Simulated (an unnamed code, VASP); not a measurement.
# Cross-check of PtSe2 (Sudovikovite) between VASP and the unnamed code, part 2 of 2

Aim: how closely do two programs agree when they are given the same cell, functional and k mesh? The cell is taken from a series of runs on this material, whose earlier steps may have relaxed, scaled, displaced or heated it; both programs get it as it stands.

VASP 6.6.1 and the unnamed code.

So far: The structure; VASP: zone-centre phonons, PBE with D3(BJ).

### Step 3. The unnamed code: zone-centre phonons, PBE with D3(BJ)

Level of this step: the unnamed code beside VASP: Kohn-Sham DFT, plane waves, PBE with D3(BJ) (unnamed code).

The unnamed code runs on its PAW soft_1 files.

The same cell, functional, mesh and smearing now go to the unnamed code, which takes its cutoff from its data sets.

Contents of input.yaml:

```yaml
crystal:
  lattice:
    - [3.734146624, 0.0, 0.0]
    - [-1.867073312, 3.2338658378, 0.0]
    - [0.0, 0.0, 4.8883741801]
  atoms:
    - { symbol: Se, position: [0.3333333333, 0.6666666667, 0.2661415634] }
    - { symbol: Se, position: [0.6666666667, 0.3333333333, 0.7338584366] }
    - { symbol: Pt, position: [0.0, 0.0, 0.0] }
kpoints:
  mp_grid: { grid: [15, 15, 10] }
hamiltonian:
  xc: pbe
  dispersion: d3bj
  pseudopotentials: { kind: paw, paw: { folder: soft_1 } }
scf:
  occupations: { method: methfessel_paxton, width: 0.2 }
output:
  eigenvalues: true
phonons:
  method: dfpt
```

Run with:

```bash
dft run input.yaml --threads 4 --pin off --max-ram 10240MiB --backend cpu --events-out ev --progress --plain --runs-dir out
```

Numbers of over 12 decimals in the logs are rounded to 6 here.

What it wrote:

```text
Engine: dft, x86_64-unknown-linux-gnu
Pseudopotentials: kind: paw
Pseudopotential: Se, paw, valence charge 16, recommended cutoff 420 eV (normal), soft_1/Se.paw
Pseudopotential: Pt, paw, valence charge 18, recommended cutoff 420 eV (normal), soft_1/Pt.paw
Functional definition: PBE
  parameter kappa = 0.804
  parameter beta = 0.066725
  exchange = pbe_x(kappa = kappa, mu = beta*pi^2/3)
  correlation = pbe_c(beta = beta)
Crystal: 3 atoms, lattice volume = 59.031 Å³
Basis set: ecut = 420 eV, 1181 PW (Γ), exchange–correlation on 50×50×72 points (8 copies of the dense FFT grid, shifted against one another)
Bands: 30, of which v1, the nominal top of the filled ones, is band 25 counted from 1 (24 counted from 0)
Symmetry: 12 space group operations
k-points: 608 of 2250 (irreducible under 2 space group operations, time reversal used)
Non-local potential: Se, projectors of the file, l = 0: 2, l = 1: 2, l = 2: 3, l = 3: 1
Non-local potential: Pt, projectors of the file, l = 0: 3, l = 1: 2, l = 2: 2, l = 3: 1
PAW form: soft (Blöchl's): semilocal exchange-correlation on the pseudo side does not see the compensation charge
PAW one-centre angular grid: Se, 590 points (default); XC on 64 Gauss nodes
PAW one-centre angular grid: Pt, 590 points (default); XC on 64 Gauss nodes
Initial density: superposition of atomic densities (chi_scale 0.1, normalization cell, long waves kept (reshape's long-wave potential 0.01 eV rms))
Initial wavefunctions: pseudopotential atomic-orbital guess
Functional: x = pbe(κ = 0.804, μ = 0.219515), c = pbe(β = 0.066725)
SCF iter   1: F=—  HF=-23465.583595 eV  |F-HF|=—  |Δ(HF+E_count)|=         —  Δρ=4.90e-2  dr2=6.95e-1  ethr=3.10e-3  ⟨swp⟩=5.0  Hψ=66249  notcnv=0
preconditioner: auto → Kerker (q_TF=auto, 2.654 Å⁻¹)  [metal: Δε(μ)=0.061 eV  Ē_g=10.099 eV  σ=0.200 eV  W_gap=0.24  n_scr=22 (ndim 8)  ℏωp=22.7 eV  f_vac=0.008  D(μ)=0.62/eV (n_scr^D=2)]
SCF iter   2: F=—  HF=-23465.481011 eV  |F-HF|=—  |Δ(HF+E_count)|=   1.03e-1  S|Δr|=    0.00e0  Δρ=2.51e-2  dr2=2.26e-1  ethr=1.39e-3  ⟨swp⟩=2.0  Hψ=25680  notcnv=0  defer=200
SCF iter   3: F=—  HF=-23465.444571 eV  |F-HF|=—  |Δ(HF+E_count)|=   3.64e-2  S|Δr|=    0.00e0  Δρ=8.41e-3  dr2=3.88e-2  ethr=4.52e-4  ⟨swp⟩=2.0  Hψ=20482  notcnv=0  defer=200
SCF iter   4: F=—  HF=-23465.438717 eV  |F-HF|=—  |Δ(HF+E_count)|=   5.85e-3  S|Δr|=    0.00e0  Δρ=1.64e-3  dr2=4.10e-3  ethr=7.76e-5  ⟨swp⟩=3.0  Hψ=35273  notcnv=0  defer=200
SCF iter   5: F=—  HF=-23465.438547 eV  |F-HF|=—  |Δ(HF+E_count)|=   1.70e-4  S|Δr|=    0.00e0  Δρ=8.63e-4  dr2=9.45e-4  ethr=8.20e-6  ⟨swp⟩=2.0  Hψ=30795  notcnv=0  defer=200
SCF iter   6: F=—  HF=-23465.438328 eV  |F-HF|=—  |Δ(HF+E_count)|=   2.19e-4  S|Δr|=    0.00e0  Δρ=3.11e-4  dr2=1.04e-4  ethr=1.89e-6  ⟨swp⟩=2.0  Hψ=30825  notcnv=0  defer=200
SCF iter   7: F=—  HF=-23465.438354 eV  |F-HF|=—  |Δ(HF+E_count)|=   2.61e-5  S|Δr|=    0.00e0  Δρ=8.04e-5  dr2=5.55e-6  ethr=2.08e-7  ⟨swp⟩=2.0  Hψ=24767  notcnv=0  defer=200
SCF iter   8: F=—  HF=-23465.438364 eV  |F-HF|=—  |Δ(HF+E_count)|=   9.70e-6  S|Δr|=    0.00e0  Δρ=3.62e-5  dr2=1.25e-6  ethr=1.11e-8  ⟨swp⟩=2.0  Hψ=30828  notcnv=0  defer=200
SCF iter   9: F=—  HF=-23465.438366 eV  |F-HF|=—  |Δ(HF+E_count)|=   1.97e-6  S|Δr|=    0.00e0  Δρ=1.36e-5  dr2=1.27e-7  ethr=2.51e-9  ⟨swp⟩=2.0  Hψ=24821  notcnv=0  defer=200
SCF iter  10: F=—  HF=-23465.438366 eV  |F-HF|=—  |Δ(HF+E_count)|=   5.56e-8  S|Δr|=    0.00e0  Δρ=5.19e-6  dr2=1.36e-8  ethr=2.54e-10  ⟨swp⟩=2.0  Hψ=23773  notcnv=0  defer=200
SCF iter  11: F=—  HF=-23465.438366 eV  |F-HF|=—  |Δ(HF+E_count)|=   1.08e-8  S|Δr|=    0.00e0  Δρ=1.30e-6  dr2=5.97e-10  ethr=2.72e-11  ⟨swp⟩=2.0  Hψ=25050  notcnv=0  defer=200
SCF iter  12: F=—  HF=-23465.438366 eV  |F-HF|=—  |Δ(HF+E_count)|=  8.00e-10  S|Δr|=    0.00e0  Δρ=5.81e-7  dr2=1.15e-10  ethr=1.19e-12  ⟨swp⟩=2.1  Hψ=26435  notcnv=0  defer=200
SCF iter  13: F=-23465.438366 eV  HF=-23465.438366 eV  |F-HF|=7.28e-12  |Δ(HF+E_count)|=  9.09e-11  S|Δr|=    0.00e0  Δρ=1.29e-7  dr2=7.71e-12  ethr=1.00e-12  ⟨swp⟩=6.4  Hψ=92765  notcnv=0
the search or the solves at the SCF's close seem to have found levels that the self-consistency loop had missed (the run counts 2). By its estimate they hold under 1e-12 electrons; where the run keeps them, the occupations were computed again with them
SCF 1 converged in 13 iterations: F = -23465.438366 eV  dr2 = 7.71e-12
  greatest PAW one-centre occupation: 1.000 electrons in one spin orbital (limit 2), on the Pt atom at site 2 (counted from 0), in its partial waves of l = 0
DFPT response loops at Γ: preconditioner auto → Kerker (q_TF=auto, 2.654 Å⁻¹) (partly filled bands, converged f_vac=0.021); β = 1.00, the filter's whole step (`scf.mixing.beta` (0.50) is not read by the response loops under this deck's `scf.mixing.preconditioner`; to damp them name `kerker` or `kerker_dos`, under which they read `scf.mixing.beta`, and type it under 1.00, their step now; both keys bind the ground state too); Broyden in place of MSR1
SCF converged after 13 iterations
Stability not checked: this state was not tested for a lower state beside it, because cold or Methfessel-Paxton smearing, or corrected tetrahedra, fill the levels in a way that the test cannot read (fill_not_monotonic; see scf.lower_state_search)
Free energy (F): -23465.438366 eV
Harris-Foulkes:  -23465.438366 eV  (|F-HF|=7.28e-12)
Internal energy: -23465.439383 eV  (E = F + TS)
E sigma→0 (E₀):  -23465.438620 eV
Entropy (-TS):   0.001017 eV (0.339 meV/atom)
Fermi energy:    13.449234 eV
--- Per-component energies (eV) ---
  E_band       = -948.379346
  E_kinetic    = 818.580026
  E_local      = -6880.415317  (includes V_loc(G=0)·N_el)
  E_nonlocal   = -503.991261
  E_hartree    = 3383.042531
  E_xc         = -403.356205
  E_vxc        = -453.356343  (∫ρ·V_xc dr)
  E_paw        = -13744.646595  (= ΣΔE_a)
  E_vpaw       = -695.281940  (= ΣTr[D̂ρ^β])
  E_aug_tail   = 0.000388  (compensation charges beyond the density's cutoff)
  E_ewald      = -6133.173332
  E_disp       = -1.479619  (pairwise vdW)
  E_smearing   = 0.001017  (= −TS)
  E_closure    = -0.000000  (closes the sum)
  Σ components = -23465.438366   (vs F -23465.438366, Δ=0.00e0)
--- Band table (eV; the first three rows and the last of 608) ---
  k-point 0: bands = [... 21 lower, 10.8769, 12.4845, 12.4845, 14.1917, 14.5701, 14.5701, 16.8915, 17.6672, ... 1 higher]
  k-point 1: bands = [... 21 lower, 10.8710, 12.3998, 12.3998, 13.8876, 14.6943, 14.6943, 16.9866, 17.9682, ... 1 higher]
  k-point 2: bands = [... 21 lower, 10.8456, 12.2054, 12.2054, 13.2048, 15.0013, 15.0013, 17.2776, 18.6224, ... 1 higher]
  k-point 607: bands = [... 21 lower, 10.1896, 10.3379, 10.8625, 12.2743, 14.1854, 14.6174, 17.9657, 20.5182, ... 1 higher]
--- Phonons (Γ-DFPT): 4 representative perturbations + reference, on 608 of 2250 k-points (Σ response iterations 12) ---
  k mesh reduced under 2 symmetry operations, with k and −k counted as one. Each operation leaves every solved perturbation unchanged. A smaller set is not used because it would not reduce the number of displacements times k-points to solve
  ASR residual: 3.616e-5 → 0.000e0 eV/Å²; symmetrization residual: 1.594e-5 eV/Å²
  pairwise dispersion correction: d3bj (s6 = 1.0, s8 = 0.7875, a1 = 0.4289, a2_bohr = 4.4407), with the weights of each atom's references fixed at the reference crystal's, and the forces and stress that the weights' published response gives there kept as a pressure on the atom's counted neighbours (hamiltonian.dispersion)
  ASR residual per site (eV/Å²): 3.62e-5 3.62e-5 2.05e-5
  Γ frequencies (cm⁻¹): 0.00 0.00 0.00 163.09 163.09 204.30 215.89 215.89 218.76
  non-analytic LO–TO correction: not included (Born effective charges unavailable; polar crystals: no LO–TO splitting at Γ)
```

Wall time 6.5 min (4 threads of Intel Xeon at 2.50GHz (Skylake/Cascade Lake), shared host); peak memory 3.2 GiB.

The column dr2 measures how far the density is from self-consistency, as an energy; F and HF (Harris–Foulkes) agree once it is small.

### Step 4. Side by side

Known differences besides the potentials themselves: the data sets hold 50 valence electrons in the unnamed code (on its PAW soft_1 files) and 22 in VASP; the cutoff is 420 eV in the unnamed code and 500 eV in VASP; the unnamed code takes the dispersion share of the force constants at frozen C6 weights, VASP differentiates the full forces; VASP uses finite displacements, the unnamed code perturbation theory. Total energies have different zeros and are not compared.

Compared:

| quantity | unnamed code | VASP | difference |
| --- | --- | --- | --- |
| optical mode 1 to 2 (cm⁻¹) | 163.1 | 163.0 | +0.04 % |
| optical mode 3 (cm⁻¹) | 204.3 | 204.3 | -0.01 % |
| optical mode 4 to 5 (cm⁻¹) | 215.9 | 216.4 | -0.25 % |
| optical mode 6 (cm⁻¹) | 218.8 | 219.1 | -0.16 % |

Modes are paired by rising frequency, not by their patterns, so a pair may set unlike modes beside each other; they are those without the splitting of longitudinal modes.

### Step 5. What came out

| Property | Result |
| --- | --- |
| r.m.s. difference of the optical zone-centre modes, each program's sorted by frequency (zone-centre phonons, PBE with D3(BJ)) | 0.35 cm⁻¹ |

The r.m.s. difference of the optical zone-centre modes, each program's sorted by frequency is 0.35 cm⁻¹ (zone-centre phonons, PBE with D3(BJ)). The data sets hold unlike numbers of valence electrons (50 in the unnamed code and 22 in VASP), so part of the differences may come from the potentials. How closely two codes agree says nothing of how well the functional describes the real material.

[Lines on the potential files, build, host, timing and source positions are cut from VASP's logs without a mark.]

[Logs are printed without paths, hosts, clocks, repeated set-up lines and the standing remarks that a program may print on its own settings, such as how far it seeks lower states.]

[Hosts, paths, dates, database ids (printed as entryN), source tags and the programs' standing remarks are cut or masked in the printed files.]

[VASP runs that did not converge can be left out without a line of their own.]
